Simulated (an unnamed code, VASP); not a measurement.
**MgH2O2 in two plane-wave programs**

One calculation is typed for both programs; each brings its own data sets. How far apart do they land? The cell is taken from a series of runs on this material, whose earlier steps may have relaxed, scaled, displaced or heated it; both programs get it as it stands.

Calculated with the unnamed code; plane waves, with VASP 6.6.1 beside it; PBE.

### 1. Starting point

The cell holds 5 atoms: 1 Mg, 2 O and 2 H. Its edges and angles: a = 3.185 Å, b = 3.185 Å, c = 19.000 Å, α = 90.0°, β = 90.0°, γ = 60.0°. It derives from MgH2O2. As first built, before any earlier steps moved the atoms or strained the cell (in the runner's words): one layer cut from layered MgH2O2 (space group C2/m). Vacuum lies along c.

Coordinates:

```xyz
5
Lattice="3.1848 0.0003 0.0000 1.5927 2.7580 0.0000 0.0000 0.0000 19.0000" Properties=species:S:1:pos:R:3
Mg    1.5923    0.9193    9.5000
O    -0.0001   -0.0001   10.5345
O     3.1848    1.8387    8.4655
H     4.7770    2.7580   11.4984
H     3.1852    1.8390    7.5016
```

### 2. VASP: single point, PBE

A single point takes one fixed geometry, so differences don't come from the geometry; what else differs is listed under the comparison.

Lines of VASP's logs that name or quote its potential files are left out.

INCAR reads:

```
PREC = Accurate
ENCUT = 520
EDIFF = 1E-6
ISMEAR = -1
SIGMA = 0.05
LREAL = F
LASPH = T
NELM = 80
ALGO = Normal
ISIF = 2
LWAVE = F
LCHARG = F
GGA = PE
NBANDS = 16
```

POSCAR reads:

```
MgH2O2
1.0
    3.1848076517      0.0003461755      0.0000000000
    1.5927036226      2.7579512448      0.0000000000
    0.0000000000      0.0000000000     19.0000000000
Mg O H
1 2 2
Direct
    0.3333000000      0.3333000000      0.5000000000
   -0.0000184933     -0.0000184933      0.5544476037
    0.6666184933      0.6666184933      0.4455523963
    0.9999006050      0.9999006050      0.6051787055
    0.6666993950      0.6666993950      0.3948212945
```

KPOINTS reads:

```
regular mesh
0
Gamma
  10 10 1
```

Potentials, in the order of the species: Mg, O and H (PBE family, release 64).

Started as:

```console
$ mpirun -np 1 vasp_std > vasp.out
```

Numbers of over 12 decimals in the logs are rounded to 6 here.

The log of the run:

```text
[banner, memory and clock lines left out]
POSCAR found type information on POSCAR MgO H
 POSCAR found :  3 types and       5 ions
 LDA part: xc-table for (Slater+PW92), standard interpolation
 POSCAR, INCAR and KPOINTS ok, starting setup
 FFT: planning ... GRIDC
 FFT: planning ... GRID_SOFT
 FFT: planning ... GRID
 WAVECAR not read
 entering main loop
N       E                     dE             d eps       ncg     rms          rms(c)
DAV:   1     0.124127902216E+03    0.12413E+03   -0.58699E+03  1016   0.742E+02
DAV:   2    -0.139902546432E+02   -0.13812E+03   -0.12348E+03  1568   0.183E+02
DAV:   3    -0.309251389705E+02   -0.16935E+02   -0.16824E+02  1288   0.764E+01
DAV:   4    -0.311574012105E+02   -0.23226E+00   -0.23219E+00  1224   0.108E+01
DAV:   5    -0.311596202039E+02   -0.22190E-02   -0.22189E-02  1328   0.978E-01    0.112E+01
DAV:   6    -0.271345923868E+02    0.40250E+01   -0.11201E+01  1256   0.236E+01    0.374E+00
DAV:   7    -0.270514113858E+02    0.83181E-01   -0.11161E+00  1296   0.448E+00    0.271E+00
DAV:   8    -0.268719167177E+02    0.17949E+00   -0.33843E-01  1304   0.437E+00    0.981E-01
DAV:   9    -0.268219472492E+02    0.49969E-01   -0.12203E-01  1320   0.227E+00    0.290E-01
DAV:  10    -0.268038949184E+02    0.18052E-01   -0.10405E-02  1312   0.682E-01    0.136E-01
DAV:  11    -0.268012942590E+02    0.26007E-02   -0.14414E-03  1272   0.239E-01    0.945E-02
DAV:  12    -0.268025074548E+02   -0.12132E-02   -0.21121E-03  1112   0.262E-01    0.388E-02
DAV:  13    -0.268038054098E+02   -0.12980E-02   -0.13927E-04  1088   0.690E-02    0.194E-02
DAV:  14    -0.268052658641E+02   -0.14605E-02   -0.17905E-04   992   0.712E-02    0.918E-03
DAV:  15    -0.268056825561E+02   -0.41669E-03   -0.51415E-05  1016   0.398E-02    0.659E-03
DAV:  16    -0.268058382354E+02   -0.15568E-03   -0.17190E-05  1088   0.220E-02    0.300E-03
DAV:  17    -0.268059848189E+02   -0.14658E-03   -0.11874E-05  1024   0.158E-02    0.255E-03
DAV:  18    -0.268060098415E+02   -0.25023E-04   -0.15846E-06   920   0.845E-03    0.216E-03
DAV:  19    -0.268060273458E+02   -0.17504E-04   -0.77777E-07   816   0.557E-03    0.339E-04
DAV:  20    -0.268060282635E+02   -0.91771E-06   -0.12083E-07   920   0.226E-03
   1 F= -.26806028E+02 E0= -.26806028E+02  d E =-.211189E-10
```

Hardware: 1 MPI rank of an x86-64 processor (model not recorded), shared host.

From OUTCAR (step 2):

```text
 ion  position               nearest neighbor table
   1  0.333  0.333  0.500-   2 2.11   3 2.11   2 2.11   3 2.11   2 2.11   3 2.11
   2  1.000  1.000  0.554-   4 0.96   1 2.11   1 2.11   1 2.11
   3  0.667  0.667  0.446-   5 0.96   1 2.11   1 2.11   1 2.11
   4  1.000  1.000  0.605-   2 0.96
   5  0.667  0.667  0.395-   3 0.96

----------------------------------------------------------------------------------------

  volume of cell :     166.8769

  direct lattice vectors                    reciprocal lattice vectors
     3.184807652  0.000346176  0.000000000     0.314010416 -0.181339510  0.000000000
     1.592703623  2.757951245  0.000000000    -0.000039414  0.362610752  0.000000000
     0.000000000  0.000000000 19.000000000     0.000000000  0.000000000  0.052631579

 Following reciprocal coordinates:
            Coordinates               Weight
  0.000000  0.000000  0.000000      1.000000
  0.100000  0.000000  0.000000      4.000000
  0.200000  0.000000  0.000000      4.000000
  0.300000 -0.000000  0.000000      4.000000
  0.400000 -0.000000  0.000000      4.000000
  0.500000  0.000000  0.000000      2.000000
  0.100000  0.100000  0.000000      2.000000
  0.200000  0.100000  0.000000      4.000000
  0.300000  0.100000  0.000000      4.000000
  0.400000  0.100000  0.000000      4.000000
  0.500000  0.100000  0.000000      4.000000
 -0.400000  0.100000  0.000000      4.000000
 -0.300000  0.100000  0.000000      4.000000
 -0.200000  0.100000  0.000000      4.000000
 -0.100000  0.100000  0.000000      2.000000
  0.200000  0.200000  0.000000      2.000000
  0.300000  0.200000  0.000000      4.000000
[...]
15       7.0837      0.00000
     16       7.4068      0.00000

 k-point    13 :      -0.3000    0.1000    0.0000
  band No.  band energies     occupation
      1     -20.8523      2.00000
      2     -20.5969      2.00000
      3      -8.9658      2.00000
      4      -7.9276      2.00000
      5      -5.5381      2.00000
      6      -5.0351      2.00000
      7      -4.4246      2.00000
      8      -3.8059      2.00000
      9       2.4720      0.00000
     10       2.5840      0.00000
     11       3.8918      0.00000
     12       4.6877      0.00000
     13       5.5103      0.00000
     14       6.9788      0.00000
     15       7.2223      0.00000
     16       7.5105      0.00000

 k-point    14 :      -0.2000    0.1000    0.0000
  band No.  band energies     occupation
      1     -21.0076      2.00000
      2     -20.6313      2.00000
      3      -9.2405      2.00000
      4      -7.7340      2.00000
      5      -4.9983      2.00000
      6      -4.7431      2.00000
      7      -4.1952      2.00000
      8      -3.6837      2.00000
      9       1.4117      0.00000
     10       1.5411      0.00000
     11       2.7194      0.00000
     12       3.5737      0.00000
     13       4.3807      0.00000
     14       5.8973      0.00000
     15       6.5622      0.00000
     16       7.4881      0.00000

 k-point    15 :      -0.1000    0.1000    0.0000
  band No.  band energies     occupation
      1     -21.1465      2.00000
      2     -20.6768      2.00000
      3      -9.4565      2.00000
      4      -7.6132      2.00000
      5      -4.4634      2.00000
      6      -4.3165      2.00000
      7      -3.9643      2.00000
      8      -3.5442      2.00000
      9       0.6174      0.00000
     10       0.8518      0.00000
     11       1.9231      0.00000
     12       2.8225      0.00000
     13       3.5458      0.00000
     14       5.1048      0.00000
     15       5.7206      0.00000
     16       6.7782      0.00000

 [... further k-points ...]

------------------------ aborting loop because EDIFF is reached ----------------------------------------

  FORCE on cell =-STRESS in cart. coord.  units (eV):
  Direction    XX          YY          ZZ          XY          YZ          ZX
  --------------------------------------------------------------------------------------
  augment    14.94202    14.94227    11.69765    -0.00021     0.00066     0.00115
  -------------------------------------------------------------------------------------
  Total       -0.1942441     -0.1909240      0.1460670     -0.0028753      0.0002453      0.0004249
  in kB       -1.8649291     -1.8330532      1.4023831     -0.0276053      0.0023549      0.0040793
  external PRESSURE =      -0.7651997 kB  Pullay stress =       0.0000000 kB

 VOLUME and BASIS-vectors are now :
 -----------------------------------------------------------------------------
  energy-cutoff  :      520.00
  volume of cell :      166.88
      direct lattice vectors                 reciprocal lattice vectors
     3.184807652  0.000346176  0.000000000     0.314010416 -0.181339510  0.000000000
     1.592703623  2.757951245  0.000000000    -0.000039414  0.362610752  0.000000000
     0.000000000  0.000000000 19.000000000     0.000000000  0.000000000  0.052631579

 POSITION                                       TOTAL-FORCE (eV/Angst)
 -----------------------------------------------------------------------------------
      1.59234      0.91934      9.50000         0.000000      0.000000      0.000000
      4.77742      2.75825     10.53450        -0.000048     -0.000027     -0.141019
      3.18478      1.83873      8.46550         0.000048      0.000027      0.141019
      4.77704      2.75802     11.49840         0.000131      0.000076      0.129553
      3.18516      1.83896      7.50160        -0.000131     -0.000076     -0.129553
 -----------------------------------------------------------------------------------
    total drift:                                0.000001      0.000001     -0.000000

  FREE ENERGIE OF THE ION-ELECTRON SYSTEM (eV)
  ---------------------------------------------------
  free  energy   TOTEN  =       -26.8060282635 eV

  energy  without entropy=      -26.8060282635  energy(sigma->0) =      -26.80602826

[... 9 further parts left out ...]
```

### 3. The unnamed code: single point, PBE

The unnamed code runs on its default PAW (the set named soft_2) files.

The same cell, functional, mesh and smearing now go to the unnamed code, which takes its cutoff from its data sets.

input.yaml reads:

```yaml
crystal:
  lattice:
    - [3.1848076517, 0.0003461755, 0.0]
    - [1.5927036226, 2.7579512448, 0.0]
    - [0.0, 0.0, 19.0]
  atoms:
    - { symbol: Mg, position: [0.3333, 0.3333, 0.5] }
    - { symbol: O, position: [-1.84933e-05, -1.84933e-05, 0.5544476037] }
    - { symbol: O, position: [0.6666184933, 0.6666184933, 0.4455523963] }
    - { symbol: H, position: [0.999900605, 0.999900605, 0.6051787055] }
    - { symbol: H, position: [0.666699395, 0.666699395, 0.3948212945] }
kpoints:
  mp_grid: { grid: [10, 10, 1] }
  band_path:
    path:
      - [0.0, 0.0, 0.0]
      - [0.3332915, -0.3332915, 0.0]
      - [0.6667085, 0.3332915, 0.0]
      - [0.5, 0.5, 0.0]
      - [0.0, 0.0, 0.0]
    npoints: 15
scf:
  occupations: { method: fermi_dirac, width: 0.05 }
  n_extra_bands: 9
hamiltonian:
  xc: pbe
  pseudopotentials: { kind: paw }
output:
  forces: true
  stress: true
  populations: true
  write_bands: true
  write_density: true
  write_potential: true
  elf: true
  volumetric_format: npy
```

Started as:

```console
$ dft run input.yaml --threads 4 --pin off --max-ram 8192MiB --backend cpu --events-out ev --progress --plain --runs-dir out
```

The log of the run:

```text
scf.n_extra_bands = 9 over 12 filled bands (N_el = 24.0): the run solves 21 bands
Engine: dft, aarch64-unknown-linux-gnu
Pseudopotentials: kind: paw
Pseudopotential: Mg, paw, valence charge 10, recommended cutoff 420 eV (normal), Mg.paw
Pseudopotential: O, paw, valence charge 6, recommended cutoff 420 eV (normal), O.paw
Pseudopotential: H, paw, valence charge 1, recommended cutoff 420 eV (normal), H.paw
Functional definition: PBE
  parameter kappa = 0.804
  parameter beta = 0.066725
  exchange = pbe_x(kappa = kappa, mu = beta*pi^2/3)
  correlation = pbe_c(beta = beta)
Crystal: 5 atoms, lattice volume = 166.877 Å³
Basis set: ecut = 420 eV, 3267 PW (Γ), exchange–correlation on 48×48×256 points (8 copies of the dense FFT grid, shifted against one another)
Bands: 21, of which v1, the nominal top of the filled ones, is band 12 counted from 1 (11 counted from 0)
Symmetry: 4 space group operations
Space group: C2/m (ITA 12), of the structure as read, at distance tolerance 5.5e-5 Å
k-points: 31 of 100
Non-local potential: Mg, projectors of the file, l = 0: 3, l = 1: 2, l = 2: 1
Non-local potential: O, projectors of the file, l = 0: 2, l = 1: 2, l = 2: 1
Non-local potential: H, projectors of the file, l = 0: 2, l = 1: 1
PAW form: soft (Blöchl's): semilocal exchange-correlation on the pseudo side does not see the compensation charge
PAW one-centre angular grid: Mg, 110 points (default); XC on 64 Gauss nodes
PAW one-centre angular grid: O, 110 points (default); XC on 64 Gauss nodes
PAW one-centre angular grid: H, 110 points (default); XC on 64 Gauss nodes
Initial density: superposition of atomic densities (neutral atoms: chi_scale 0, normalization atom), corrected by the library's trained network
Initial wavefunctions: pseudopotential atomic-orbital guess
Functional: x = pbe(κ = 0.804, μ = 0.219515), c = pbe(β = 0.066725)
SCF iter   1: F=—  HF=-3094.014987 eV  |F-HF|=—  |Δ(HF+E_count)|=         —  Δρ=8.83e-4  dr2=3.78e-3  ethr=1.77e-3  ⟨swp⟩=6.1  Hψ=3528  notcnv=0  defer=11
preconditioner: auto → none  [insulator: Δε(μ)=3.412 eV  Ē_g=14.967 eV  σ=0.050 eV  W_gap=1.00  n_scr=10 (ndim 8)  ℏωp=11.5 eV  f_vac=0.709  D(μ)=0.00/eV (n_scr^D=0)  ε∞_Penn≈1.6]
SCF iter   2: F=—  HF=-3094.014895 eV  |F-HF|=—  |Δ(HF+E_count)|=   9.18e-5  Δρ=6.71e-4  dr2=9.73e-4  ethr=1.57e-5  ⟨swp⟩=3.0  Hψ=1407  notcnv=0  defer=101
SCF iter   3: F=—  HF=-3094.014803 eV  |F-HF|=—  |Δ(HF+E_count)|=   9.20e-5  Δρ=6.05e-4  dr2=5.80e-4  ethr=4.05e-6  ⟨swp⟩=2.0  Hψ=960  notcnv=0  defer=101
SCF iter   4: F=—  HF=-3094.014670 eV  |F-HF|=—  |Δ(HF+E_count)|=   1.33e-4  Δρ=5.09e-5  dr2=3.15e-6  ethr=2.42e-6  ⟨swp⟩=2.0  Hψ=880  notcnv=0  defer=101
SCF iter   5: F=—  HF=-3094.014694 eV  |F-HF|=—  |Δ(HF+E_count)|=   2.38e-5  Δρ=2.01e-5  dr2=4.13e-7  ethr=1.31e-8  ⟨swp⟩=2.0  Hψ=887  notcnv=0  defer=101
SCF iter   6: F=-3094.014695 eV  HF=-3094.014695 eV  |F-HF|=1.38e-8  |Δ(HF+E_count)|=   1.18e-6  Δρ=3.08e-6  dr2=1.09e-8  ethr=4.17e-10  ⟨swp⟩=15.2  Hψ=5191  notcnv=0
SCF 1 converged in 6 iterations: F = -3094.014695 eV  dr2 = 1.09e-8
  greatest PAW one-centre occupation: 1.000 electrons in one spin orbital (limit 2), on the Mg atom at site 0 (counted from 0), in its partial waves of l = 0
NSCF: frozen V_eff on 61 k-points
SCF converged after 6 iterations
Free energy (F): -3094.014695 eV
Harris-Foulkes:  -3094.014695 eV  (|F-HF|=1.38e-8)
Internal energy: -3094.014695 eV  (E = F + TS)
E sigma→0 (E₀):  -3094.014695 eV
Fermi energy:    -0.995896 eV
--- Per-component energies (eV) ---
  E_band       = -539.208760
  E_kinetic    = 458.061397
  E_local      = -14881.813769  (includes V_loc(G=0)·N_el)
  E_nonlocal   = 194.721938
  E_hartree    = 7020.708171
  E_xc         = -195.541140
  E_vxc        = -250.118054  (∫ρ·V_xc dr)
  E_paw        = -610.473920  (= ΣΔE_a)
  E_vpaw       = -101.484504  (= ΣTr[D̂ρ^β])
  E_aug_tail   = 0.002475  (compensation charges beyond the density's cutoff)
  E_ewald      = 4920.320152
  E_smearing   = -0.000000  (= −TS)
  E_closure    = -0.000000  (closes the sum)
  Σ components = -3094.014695   (vs F -3094.014695, Δ=0.00e0)
--- Forces (eV/Å), atoms counted from 1 ---
  atom   1  Mg     0.00000000    -0.00000000    -0.00000000
  atom   2  O     -0.00009420    -0.00005439     0.00108831
  atom   3  O      0.00009420     0.00005439    -0.00108831
  atom   4  H      0.00017686     0.00010211    -0.00060816
  atom   5  H     -0.00017686    -0.00010211     0.00060816
  max |Σ_I F_I| component: 1.36e-20 eV/Å
--- Stress (GPa, compression-positive) ---
        0.006927      -0.002715       0.000497
       -0.002715       0.010062       0.000287
        0.000497       0.000287       0.001283
  P = ⅓ Tr σ = 0.0061 GPa (0.061 kbar)
--- Band table (eV; the first three rows and the last of 31) ---
  k-point 0: bands = [... 8 lower, -3.2667, -3.2659, -2.7233, -2.7224, 0.6364, 1.0530, 2.0407, 2.9395, ... 5 higher]
  k-point 1: bands = [... 8 lower, -3.4689, -3.3185, -3.0057, -2.7518, 0.8937, 1.2297, 2.2497, 3.1323, ... 5 higher]
  k-point 2: bands = [... 8 lower, -3.9860, -3.5796, -3.4478, -2.8300, 1.5490, 1.7518, 2.8587, 3.7009, ... 5 higher]
  k-point 30: bands = [... 8 lower, -5.1878, -4.5536, -3.7523, -3.0396, 4.6878, 5.0338, 5.7293, 5.8068, ... 5 higher]
--- Löwdin populations: 5 sites ---
  site symbol       q [e]
     0     Mg      8.4166
     1      O      7.0586
     2      O      7.0586
     3      H      0.6223
     4      H      0.6223
  spilling = 0.009233 (of n_electrons = 24.000000)
```

Run time: 2.1 s. Hardware: 4 threads of Arm Neoverse V2, shared host; peak memory 0.47 GiB.

### 4. Differences

Known differences besides the potentials themselves: the data sets hold 24 valence electrons in the unnamed code (on its default PAW (the set named soft_2) files) and 16 in VASP; the cutoff is 420 eV in the unnamed code and 520 eV in VASP. Total energies have different zeros and are not compared.

The two programs side by side:

```csv
quantity,unnamed code,VASP,difference
pressure (GPa),0.01,-0.08,+0.08
gap on the k mesh (eV),3.359,3.333,+0.026
```

Forces (eV/Å; atoms numbered as in POSCAR):

```csv
atom,"unnamed code x, y, z","VASP x, y, z"
Mg1,"0.000, 0.000, 0.000","0.000, 0.000, 0.000"
O2,"0.000, 0.000, 0.001","0.000, 0.000, -0.141"
O3,"0.000, 0.000, -0.001","0.000, 0.000, 0.141"
H4,"0.000, 0.000, -0.001","0.000, 0.000, 0.130"
H5,"0.000, 0.000, 0.001","0.000, 0.000, -0.130"
```

The forces differ by 70 meV/Å r.m.s., where the r.m.s. force is 0.000 eV/Å in the unnamed code and 0.070 eV/Å in VASP: the atoms lie near their places of rest in the unnamed code, so a percentage would say little (all taken over all components). A gap on the mesh is an upper bound, since the band edges may lie between its points. Where the cell holds vacuum, a pressure given here is an average over it and none of the material.

### 5. Outcome

```yaml
r_m_s_force_difference_single_point_pbe: 70 meV/Å
```

In words: The r.m.s. force difference is 70 meV/Å (single point, PBE), beyond the 12 meV/Å picked in this series as the mark of a large difference. The data sets hold unlike numbers of valence electrons (24 in the unnamed code and 16 in VASP), so part of the differences may come from the potentials. What causes the difference of the single point, PBE pair stays open here. How closely two codes agree says nothing of how well the functional describes the real material.

[Lines on the potential files, build, host, timing and source positions are cut from VASP's logs without a mark.]

[Logs are printed without paths, hosts, clocks, repeated set-up lines and the standing remarks that a program may print on its own settings, such as how far it seeks lower states.]

[Hosts, paths, dates, database ids (printed as entryN), source tags and the programs' standing remarks are cut or masked in the printed files.]

[VASP runs that did not converge can be left out without a line of their own.]
